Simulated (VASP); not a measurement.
# GaNi (Pm-3m) in VASP: further runs

Aim: see how the results for GaNi move with the level of theory and the settings. Levels: r2SCAN, LDA. Tasks: electric field gradients.

Program: VASP 6.6.1. These are calculated values, not measurements. Logs are shortened: lines on timing, memory, paths and dates and some standing lists are left out, and cuts for length are marked.

### 1 The structure

It takes space group Pm-3m (No. 221, cubic). Conventional cell: a = 2.886 Å, b = 2.886 Å, c = 2.886 Å, α = 90.00°, β = 90.00°, γ = 90.00°. Around Ga (site symmetry m-3m) lie 8 Ni at 2.50 Å. Ni (site symmetry m-3m) has 8 Ga at 2.50 Å as nearest neighbours.

### 2 Electric field gradients, r2SCAN, collinear spin, typed start (functional r2scan, volume scaled by 0.96, PAW files)

Contents of POSCAR:

```
GaNi
1.0
    2.8469952186      0.0000000000      0.0000000000
    0.0000000000      2.8469952186      0.0000000000
    0.0000000000      0.0000000000      2.8469952186
Ga Ni
1 1
Direct
    0.0000000000      0.0000000000      0.0000000000
    0.5000000000      0.5000000000      0.5000000000
```

Contents of INCAR.step1:

```
PREC = Accurate
ENCUT = 520
ISMEAR = -1
SIGMA = 0.05
LREAL = F
LASPH = T
NELM = 150
ISPIN = 2
MAGMOM = 0 1.5
LMAXMIX = 4
NBANDS = 22
GGA = PE
ALGO = Normal
EDIFF = 1E-4
LWAVE = T
LCHARG = F
```

Contents of INCAR.step2:

```
PREC = Accurate
ENCUT = 520
EDIFF = 1E-8
ISMEAR = -1
SIGMA = 0.05
LREAL = F
LASPH = T
NELM = 150
ALGO = Normal
ISIF = 2
LWAVE = F
LCHARG = F
ISPIN = 2
MAGMOM = 0 1.5
LORBIT = 11
LMAXMIX = 4
METAGGA = R2SCAN
LMIXTAU = T
LEFG = T
NBANDS = 22
ISTART = 1
```

Contents of KPOINTS:

```
regular mesh
0
Gamma
  11 11 11
```

Potentials or basis: VASP PAW PBE potentials, release 64 (Ga_d, Ni).

Run with:

```
$ cat potpaw_PBE.64/Ga_d/POTCAR potpaw_PBE.64/Ni/POTCAR > POTCAR
$ cp INCAR.step1 INCAR
$ mpirun -np 1 vasp_std > vasp.out
$ cp INCAR.step2 INCAR
$ mpirun -np 1 vasp_std > vasp.out
```

OUTCAR:

```text
PREC = Accurate
   ENCUT = 520
   EDIFF = 1E-8
   ISMEAR = -1
   LREAL = F
   LASPH = T
   NELM = 150
   ISIF = 2
   ISPIN = 2
   LORBIT = 11
   METAGGA = R2SCAN
   ISTART = 1

 ion  position               nearest neighbor table
   1  0.000  0.000  0.000-   2 2.47   2 2.47   2 2.47   2 2.47   2 2.47   2 2.47   2 2.47   2 2.47

   2  0.500  0.500  0.500-   1 2.47   1 2.47   1 2.47   1 2.47   1 2.47   1 2.47   1 2.47   1 2.47

  LATTYP: Found a simple cubic cell.
 ALAT       =     2.8469952186

  Lattice vectors:

 A1 = (   2.8469952186,   0.0000000000,   0.0000000000)
 A2 = (   0.0000000000,   2.8469952186,   0.0000000000)
 A3 = (   0.0000000000,   0.0000000000,   2.8469952186)

Analysis of symmetry for initial positions (statically):
=====================================================================
 Subroutine PRICEL returns:
 Original cell was already a primitive cell.

 Routine SETGRP: Setting up the symmetry group for a
 simple cubic supercell.

 Subroutine GETGRP returns: Found 48 space group operations
 (whereof 48 operations were pure point group operations)
 out of a pool of 48 trial point group operations.

The static configuration has the point symmetry O_h .

Analysis of symmetry for dynamics (positions and initial velocities):
=====================================================================
 Subroutine PRICEL returns:
 Original cell was already a primitive cell.

 Routine SETGRP: Setting up the symmetry group for a
 simple cubic supercell.

 Subroutine GETGRP returns: Found 48 space group operations
 (whereof 48 operations were pure point group operations)
 out of a pool of 48 trial point group operations.

The dynamic configuration has the point symmetry O_h .

Analysis of structural, dynamic, and magnetic symmetry:
=====================================================================
 Subroutine PRICEL returns:
 Original cell was already a primitive cell.

 Routine SETGRP: Setting up the symmetry group for a
 simple cubic supercell.

 Subroutine GETGRP returns: Found 48 space group operations
 (whereof 48 operations were pure point group operations)
[... 168 lines left out ...]
      5      -5.6337      1.00000
      6      -3.2536      1.00000
[... 589 lines left out ...]
     21      31.5699      0.00000
     22      34.0703      0.00000

 [... further k-points ...]

 spin component 2

 k-point     1 :       0.0000    0.0000    0.0000
  band No.  band energies     occupation
      1      -6.0301      1.00000
      2      -6.0301      1.00000
      3      -5.6337      1.00000
      4      -5.6337      1.00000
      5      -5.6337      1.00000
      6      -3.2536      1.00000
[... 589 lines left out ...]
     21      31.5699      0.00000
     22      34.0703      0.00000

 [... further k-points ...]

------------------------ aborting loop because EDIFF is reached ----------------------------------------

  FORCE on cell =-STRESS in cart. coord.  units (eV):
  Direction    XX          YY          ZZ          XY          YZ          ZX
  --------------------------------------------------------------------------------------
  -------------------------------------------------------------------------------------
  Total        0.9202254      0.9202254      0.9202254      0.0000000      0.0000000     -0.0000000
  in kB       63.8917207     63.8917207     63.8917207      0.0000000      0.0000000     -0.0000000
  external PRESSURE =      63.8917207 kB  Pullay stress =       0.0000000 kB

 VOLUME and BASIS-vectors are now :
 -----------------------------------------------------------------------------
  energy-cutoff  :      520.00
  volume of cell :       23.08
      direct lattice vectors                 reciprocal lattice vectors
     2.846995219  0.000000000  0.000000000     0.351247516  0.000000000  0.000000000
     0.000000000  2.846995219  0.000000000     0.000000000  0.351247516  0.000000000
     0.000000000  0.000000000  2.846995219     0.000000000  0.000000000  0.351247516

 POSITION                                       TOTAL-FORCE (eV/Angst)
 -----------------------------------------------------------------------------------
      0.00000      0.00000      0.00000         0.000000      0.000000      0.000000
      1.42350      1.42350      1.42350         0.000000      0.000000      0.000000
 -----------------------------------------------------------------------------------
    total drift:                                0.000000      0.000000     -0.000000

  FREE ENERGIE OF THE ION-ELECTRON SYSTEM (eV)
  ---------------------------------------------------
  free  energy   TOTEN  =       -24.1333514973 eV

  energy  without entropy=      -24.1287765326  energy(sigma->0) =      -24.13106401

 Electric field gradients (V/A^2)
---------------------------------------------------------------------
 ion       V_xx      V_yy      V_zz      V_xy      V_xz      V_yz
---------------------------------------------------------------------
   1       0.000     0.000    -0.000     0.000    -0.000    -0.000
   2      -0.000    -0.000     0.000     0.000     0.000     0.000
---------------------------------------------------------------------

 Electric field gradients after diagonalization (V/A^2)
 (convention: |V_zz| > |V_xx| > |V_yy|)
----------------------------------------------------------------------
 ion       V_xx      V_yy      V_zz     asymmetry (V_yy - V_xx)/ V_zz
----------------------------------------------------------------------
   1       0.000     0.000    -0.000       0.389
   2      -0.000    -0.000     0.000       0.260
----------------------------------------------------------------------

           NMR quadrupolar parameters

 Cq : quadrupolar parameter    Cq=e*Q*V_zz/h
 eta: asymmetry parameters     (V_yy - V_xx)/ V_zz
 Q  : nuclear electric quadrupole moment in mb (millibarn)
----------------------------------------------------------------------
 ion       Cq(MHz)       eta       Q (mb)
----------------------------------------------------------------------
   1      -0.000       0.389       1.000
   2       0.000       0.260       1.000
----------------------------------------------------------------------

 total charge

# of ion       s       p       d       tot
------------------------------------------
    1        0.816   0.911  10.056  11.784
    2        0.457   0.530   8.541   9.528
--------------------------------------------------
tot          1.273   1.441  18.597  21.311

 magnetization (x)

# of ion       s       p       d       tot
------------------------------------------
    1        0.000   0.000  -0.000   0.000
    2        0.000  -0.000   0.000  -0.000
--------------------------------------------------
tot          0.000   0.000  -0.000   0.000
```

OUTCAR.step1:

```text
PREC = Accurate
   ENCUT = 520
   ISMEAR = -1
   LREAL = F
   LASPH = T
   NELM = 150
[... 1444 lines left out ...]
 -----------------------------------------------------------------------------------
      0.00000      0.00000      0.00000         0.000000      0.000000      0.000000
      1.42350      1.42350      1.42350         0.000000      0.000000      0.000000
 -----------------------------------------------------------------------------------
    total drift:                                0.000000      0.000000     -0.000000

  FREE ENERGIE OF THE ION-ELECTRON SYSTEM (eV)
  ---------------------------------------------------
  free  energy   TOTEN  =        -9.0369027515 eV

  energy  without entropy=       -9.0320556516  energy(sigma->0) =       -9.03447920
```

OSZICAR.step1:

```text
N       E                     dE             d eps       ncg     rms          rms(c)
DAV:   1     0.113827127721E+03    0.11383E+03   -0.10510E+04  5748   0.190E+03
DAV:   2    -0.758870692971E+00   -0.11459E+03   -0.10806E+03  5030   0.318E+02
DAV:   3    -0.959165825639E+01   -0.88328E+01   -0.87497E+01  5630   0.772E+01
DAV:   4    -0.970774589798E+01   -0.11609E+00   -0.11604E+00  5690   0.906E+00
DAV:   5    -0.971025794694E+01   -0.25120E-02   -0.25120E-02  6294   0.127E+00    0.111E+01
DAV:   6    -0.107194651230E+02   -0.10092E+01   -0.15253E+01  5812   0.474E+01    0.115E+01
DAV:   7    -0.905072610803E+01    0.16687E+01   -0.47302E+00  5816   0.334E+01    0.179E+00
DAV:   8    -0.904566185950E+01    0.50642E-02   -0.13189E-01  7254   0.383E+00    0.104E+00
DAV:   9    -0.903758143143E+01    0.80804E-02   -0.18925E-02  6550   0.162E+00    0.440E-01
DAV:  10    -0.903700063558E+01    0.58080E-03   -0.24805E-03  7298   0.583E-01    0.113E-01
DAV:  11    -0.903690275153E+01    0.97884E-04   -0.23834E-04  5078   0.174E-01
   1 F= -.90369028E+01 E0= -.90344792E+01  d E =-.484710E-02  mag=    -0.0023
```

Run time: 73 s. Hardware: 1 thread of Intel Xeon 6975P-C (Granite Rapids), shared host; peak memory 0.19 GiB.

Results:

```yaml
Free_energy: -24.1334 eV
Pressure: 6.4 GPa
Band_gap_on_the_k_mesh: none (metal or under the smearing width)
Net_moment: 0.00 μB per cell
Valence_electrons_inside_the_program's_atomic_spheres: Ga 11.78; Ni 9.53
```

Levels at points of the mesh, in eV from the Fermi level:
Spin up:
| k point | band 9 | band 10 | band 11 | band 12 | band 13 | band 14 |
| --- | --- | --- | --- | --- | --- | --- |
| (0.00, 0.00, 0.00) | -1.50 | -1.50 | -1.50 | 5.42 | 5.42 | 5.42 |
Spin down:
| k point | band 8 | band 9 | band 10 | band 11 | band 12 | band 13 | band 14 | band 15 |
| --- | --- | --- | --- | --- | --- | --- | --- | --- |
| (0.00, 0.00, 0.00) | -3.17 | -1.50 | -1.50 | -1.50 | 5.42 | 5.42 | 5.42 | 11.10 |

Electric field gradients, principal values (V/Å²):
```csv
atom,Vxx,Vyy,Vzz
1 Ga,0.000,0.000,0.000
2 Ni,0.000,0.000,0.000
```

Caveat: the starting moments collapsed, and a magnetic state may lie lower; the PAW data sets were made with another functional, which shifts forces and pressure a little.

### 3 Electric field gradients, LDA, collinear spin, typed start

Contents of INCAR:

```
ALGO = Fast ; EDIFF = 1E-8
ENCUT = 520 ; ISIF = 2
ISMEAR = -1 ; ISPIN = 2
LASPH = True ; LCHARG = False
LEFG = True ; LMAXMIX = 4
LORBIT = 11 ; LREAL = False
LWAVE = False ; MAGMOM = 0 1.5
NBANDS = 22 ; NELM = 150
PREC = Accurate ; SIGMA = 0.05
```

Contents of KPOINTS:

```
k-points
0
Gamma
  11 11 11
```

Contents of POSCAR:

```
GaNi
1.0
    2.8860000000      0.0000000000      0.0000000000
    0.0000000000      2.8860000000      0.0000000000
    0.0000000000      0.0000000000      2.8860000000
Ga Ni
1 1
Direct
    0.0000000000      0.0000000000      0.0000000000
    0.5000000000      0.5000000000      0.5000000000
```

Potentials or basis: VASP PAW LDA potentials, release 64 (Ga_d, Ni).

Run with:

```
$ cat potpaw_LDA.64/Ga_d/POTCAR potpaw_LDA.64/Ni/POTCAR > POTCAR
$ mpirun -np 1 vasp_std > vasp.out
```

OUTCAR:

```text
EDIFF = 1E-8
   ENCUT = 520
   ISIF = 2
   ISMEAR = -1
   ISPIN = 2
   LASPH = True
   LORBIT = 11
   LREAL = False
   NELM = 150
   PREC = Accurate

 ion  position               nearest neighbor table
   1  0.000  0.000  0.000-   2 2.50   2 2.50   2 2.50   2 2.50   2 2.50   2 2.50   2 2.50   2 2.50

   2  0.500  0.500  0.500-   1 2.50   1 2.50   1 2.50   1 2.50   1 2.50   1 2.50   1 2.50   1 2.50

  LATTYP: Found a simple cubic cell.
 ALAT       =     2.8860000000

  Lattice vectors:

 A1 = (   2.8860000000,   0.0000000000,   0.0000000000)
 A2 = (   0.0000000000,   2.8860000000,   0.0000000000)
 A3 = (   0.0000000000,   0.0000000000,   2.8860000000)

Analysis of symmetry for initial positions (statically):
=====================================================================
 Subroutine PRICEL returns:
 Original cell was already a primitive cell.

 Routine SETGRP: Setting up the symmetry group for a
 simple cubic supercell.
[... 1423 lines left out ...]
 -----------------------------------------------------------------------------------
    total drift:                                0.000000      0.000000     -0.000000

  FREE ENERGIE OF THE ION-ELECTRON SYSTEM (eV)
  ---------------------------------------------------
  free  energy   TOTEN  =       -11.0472047433 eV

  energy  without entropy=      -11.0419652426  energy(sigma->0) =      -11.04458499

 Electric field gradients (V/A^2)
---------------------------------------------------------------------
 ion       V_xx      V_yy      V_zz      V_xy      V_xz      V_yz
---------------------------------------------------------------------
   1       0.000    -0.000     0.000     0.000     0.000    -0.000
   2       0.000     0.000    -0.000    -0.000     0.000     0.000
---------------------------------------------------------------------

 Electric field gradients after diagonalization (V/A^2)
 (convention: |V_zz| > |V_xx| > |V_yy|)
----------------------------------------------------------------------
 ion       V_xx      V_yy      V_zz     asymmetry (V_yy - V_xx)/ V_zz
----------------------------------------------------------------------
   1       0.000    -0.000     0.000      -0.195
   2       0.000     0.000    -0.000       0.075
----------------------------------------------------------------------

           NMR quadrupolar parameters

 Cq : quadrupolar parameter    Cq=e*Q*V_zz/h
 eta: asymmetry parameters     (V_yy - V_xx)/ V_zz
 Q  : nuclear electric quadrupole moment in mb (millibarn)
----------------------------------------------------------------------
 ion       Cq(MHz)       eta       Q (mb)
----------------------------------------------------------------------
   1       0.000      -0.195       1.000
   2      -0.000       0.075       1.000
----------------------------------------------------------------------

 total charge

# of ion       s       p       d       tot
------------------------------------------
    1        0.851   0.872  10.038  11.761
    2        0.436   0.474   8.516   9.426
--------------------------------------------------
tot          1.287   1.346  18.554  21.187

 magnetization (x)

# of ion       s       p       d       tot
------------------------------------------
    1        0.000   0.000   0.000   0.000
    2       -0.000   0.000  -0.000  -0.000
--------------------------------------------------
tot         -0.000   0.000  -0.000  -0.000
```

stdout:

```text
POSCAR found type information on POSCAR GaNi
 POSCAR found :  2 types and       2 ions
 scaLAPACK will be used
 LDA part: xc-table for (Slater(with rela. corr.)+CA(PZ))
 , standard interpolation
 POSCAR, INCAR and KPOINTS ok, starting setup
 FFT: planning ... GRIDC
 FFT: planning ... GRID_SOFT
 FFT: planning ... GRID
 WAVECAR not read
 entering main loop
 num prob  num prob RMM:  15    -0.110472045566E+02   -0.33638E-06   -0.34957E-06  8803   0.973E-03    0.270E-03
 num prob WARNING in EDDRMM: call to ZHEGV failed, returncode =   8  4     16
 num prob WARNING in EDDRMM: call to ZHEGV failed, returncode =   6  3     20
 num prob  num prob RMM:  17    -0.110472047615E+02   -0.80938E-07   -0.46431E-07  7414   0.416E-03    0.646E-03
 num prob  num prob  num prob  num prob  num prob RMM:  18    -0.110472047187E+02    0.42815E-07   -0.19485E-07  6714   0.358E-03    0.186E-03
 num prob  num prob  num prob  num prob  num prob  num prob  num prob  num prob  num prob  num prob  num prob  num prob  num prob  num prob  num prob  num prob  num prob  num prob  num prob RMM:  19    -0.110472047390E+02   -0.20319E-07   -0.90183E-08  6776   0.211E-03    0.188E-03
 num prob  num prob  num prob  num prob  num prob  num prob  num prob  num prob  num prob  num prob  num prob  num prob RMM:  20    -0.110472047433E+02   -0.42692E-08   -0.33247E-08  5647   0.101E-03
ion   1

ion   2
```

Run time: 29 s. Hardware: 1 thread of Intel Xeon 6975P-C (Granite Rapids), shared host; peak memory 0.16 GiB.

Results:

| Property | Result |
| --- | --- |
| Free energy | -11.0472 eV |
| Pressure | -7.7 GPa |
| Band gap on the k mesh | none (metal or under the smearing width) |
| Net moment | 0.00 μB per cell |
| Valence electrons inside the program's atomic spheres | Ga 11.76; Ni 9.43 |

Electric field gradients, principal values (V/Å²):
| atom | Vxx | Vyy | Vzz |
| --- | --- | --- | --- |
| 1 Ga | 0.000 | 0.000 | 0.000 |
| 2 Ni | 0.000 | 0.000 | 0.000 |

Caveat: the starting moments collapsed, and a magnetic state may lie lower.
